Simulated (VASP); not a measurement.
# InPt: band structure with AM05

Crystal: InPt.

```
CELL_PARAMETERS angstrom
1.58244 0.91362 4.32863
-1.58244 0.91362 4.32863
0.00000 -1.82725 4.32863
ATOMIC_POSITIONS crystal
Pt 0.00000 0.00000 0.00000
In 0.50000 0.50000 0.50000
```

The cell comes from a database or a generator and needn't be the stable form of this composition.

```
Program                : VASP 6.6.1
Task                   : band structure
Functional             : AM05
Potentials or basis    : VASP PAW PBE potentials, release 64 (Pt, In_d)
Cutoff                 : 520 eV
k mesh                 : 10 × 10 × 10
Occupations            : fermi-dirac, width 0.05 eV
Spin                   : no spin polarisation
Further INCAR settings : ALGO = Fast; EDIFF = 1e-06; NBANDS = 18
```

```yaml
Band_gap_along_the_path: none (metal or under the smearing width)
```

Levels at the corners of the path, in eV from the Fermi level:
| point | band 10 | band 11 | band 12 | band 13 | band 14 | band 15 |
| --- | --- | --- | --- | --- | --- | --- |
| Γ | -1.99 | -1.99 | -1.28 | 3.00 | 10.40 | 10.40 |
| L | -2.82 | -0.93 | 0.39 | 3.33 | 4.65 | 8.32 |
| L | -2.82 | -0.93 | 0.39 | 3.33 | 4.65 | 8.32 |
| B1 | -2.66 | -0.44 | 0.52 | 0.82 | 1.87 | 6.31 |
| B | -2.66 | -0.44 | 0.52 | 0.82 | 1.87 | 6.31 |
| Z | -2.97 | -2.15 | -2.15 | 10.92 | 11.56 | 12.23 |
| Z | -2.97 | -2.15 | -2.15 | 10.92 | 11.56 | 12.23 |
| Γ | -1.99 | -1.99 | -1.28 | 3.00 | 10.40 | 10.40 |
| Γ | -1.99 | -1.99 | -1.28 | 3.00 | 10.40 | 10.40 |
| X | -2.86 | -0.27 | 0.15 | 0.85 | 3.39 | 4.37 |
| Q | -2.86 | -0.27 | 0.15 | 0.85 | 3.39 | 4.37 |
| F | -2.25 | -0.92 | -0.50 | 0.85 | 3.48 | 5.19 |
| F | -2.25 | -0.92 | -0.50 | 0.85 | 3.48 | 5.19 |
| P1 | -1.85 | -1.47 | -0.98 | 0.81 | 5.29 | 5.81 |
| P1 | -1.85 | -1.47 | -0.98 | 0.81 | 5.29 | 5.81 |
| Z | -2.97 | -2.15 | -2.15 | 10.92 | 11.56 | 12.23 |
| L | -2.82 | -0.93 | 0.39 | 3.33 | 4.65 | 8.32 |
| P | -1.85 | -1.47 | -0.98 | 0.81 | 5.29 | 5.81 |

It took 3.4 min on 1 thread of AMD EPYC 9R45 (Zen 5), with other jobs on the host, peak memory 0.26 GiB.

Caveat: the log is that of the step along the path at fixed density, whose energy, stress, charges and moments have no meaning; spin-orbit coupling is left out, which moves the levels of the heavy elements.
